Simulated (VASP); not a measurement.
TaCuN2: single point with PBE+U

Crystal: TaCuN2.

```
Ta Cu N
1.0
     1.56800    0.90529    5.81267
    -1.56800    0.90529    5.81267
     0.00000   -1.81057    5.81267
Ta Cu N
1 1 2
Direct
  0.50000 0.50000 0.50000
  0.00000 0.00000 0.00000
  0.11900 0.11900 0.11900
  0.88100 0.88100 0.88100
```

* Program: VASP 6.6.1
* Task: single point
* Functional: PBE
* Potentials or basis: VASP PAW PBE potentials, release 64 (Ta_pv, Cu, N)
* Cutoff: 520 eV
* k mesh: 7 × 7 × 7
* Occupations: gaussian, width 0.05 eV
* Spin: collinear spin, zero start
* Starting moments: [0.0, 0.0, 0.0, 0.0] μB
* Hubbard terms: Cu d U = 7 eV, Ta d U = 7 eV

```
Pressure                                              : 37.3 GPa
Largest force                                         : 7.386 eV/Å
Band gap on the k mesh                                : 1.61 eV, indirect (least direct gap 2.10 eV)
Net moment                                            : 0.00 μB per cell
Valence electrons inside the program's atomic spheres : Ta 8.92; Cu 9.99; N 3.90
```

Forces on the atoms (eV/Å):
```
Ta   0.000  0.000  0.000
Cu   0.000  0.000  0.000
N    0.000  0.000 -7.386
N    0.000  0.000  7.386
```

Stress tensor (GPa, compression positive):
```
47.95  0.00  0.00
 0.00 47.95  0.00
 0.00  0.00 16.02
```

Levels at points of the mesh, in eV from the valence-band top:
Spin up:
```csv
k point,band 13,band 14,band 15,band 16,band 17,band 18,band 19,band 20
"(0.00, 0.00, 0.00)",-2.98,-2.16,-0.25,-0.25,1.85,3.03,3.03,5.25
```
Spin down:
```csv
k point,band 14,band 15,band 16,band 17,band 18,band 19
"(0.00, 0.00, 0.00)",-2.16,-0.25,-0.25,1.85,3.03,3.03
```

Eigenvalues of the final occupation matrices:
```tsv
site	spin	trace	eigenvalues
site 1 d	1	1.06	0.11 0.13 0.13 0.34 0.34
site 1 d	2	1.06	0.11 0.13 0.13 0.34 0.34
site 2 d	1	4.74	0.90 0.96 0.96 0.96 0.96
site 2 d	2	4.74	0.90 0.96 0.96 0.96 0.96
```

Run time: 7.7 min on 1 thread of Intel(R) Xeon(R) Platinum 8259CL CPU @ 2.50GHz (Skylake/Cascade Lake), with other jobs on the host, peak memory 0.44 GiB.

Caveat: the pressure on the cell as given is tens of GPa; spin-orbit coupling is left out, which moves the levels of the heavy elements; an odd mesh through Γ misses points on the zone boundary, where band edges often lie; forces of over 1 eV/Å show positions far from the minimum, so gaps and moduli don't describe the material at rest.
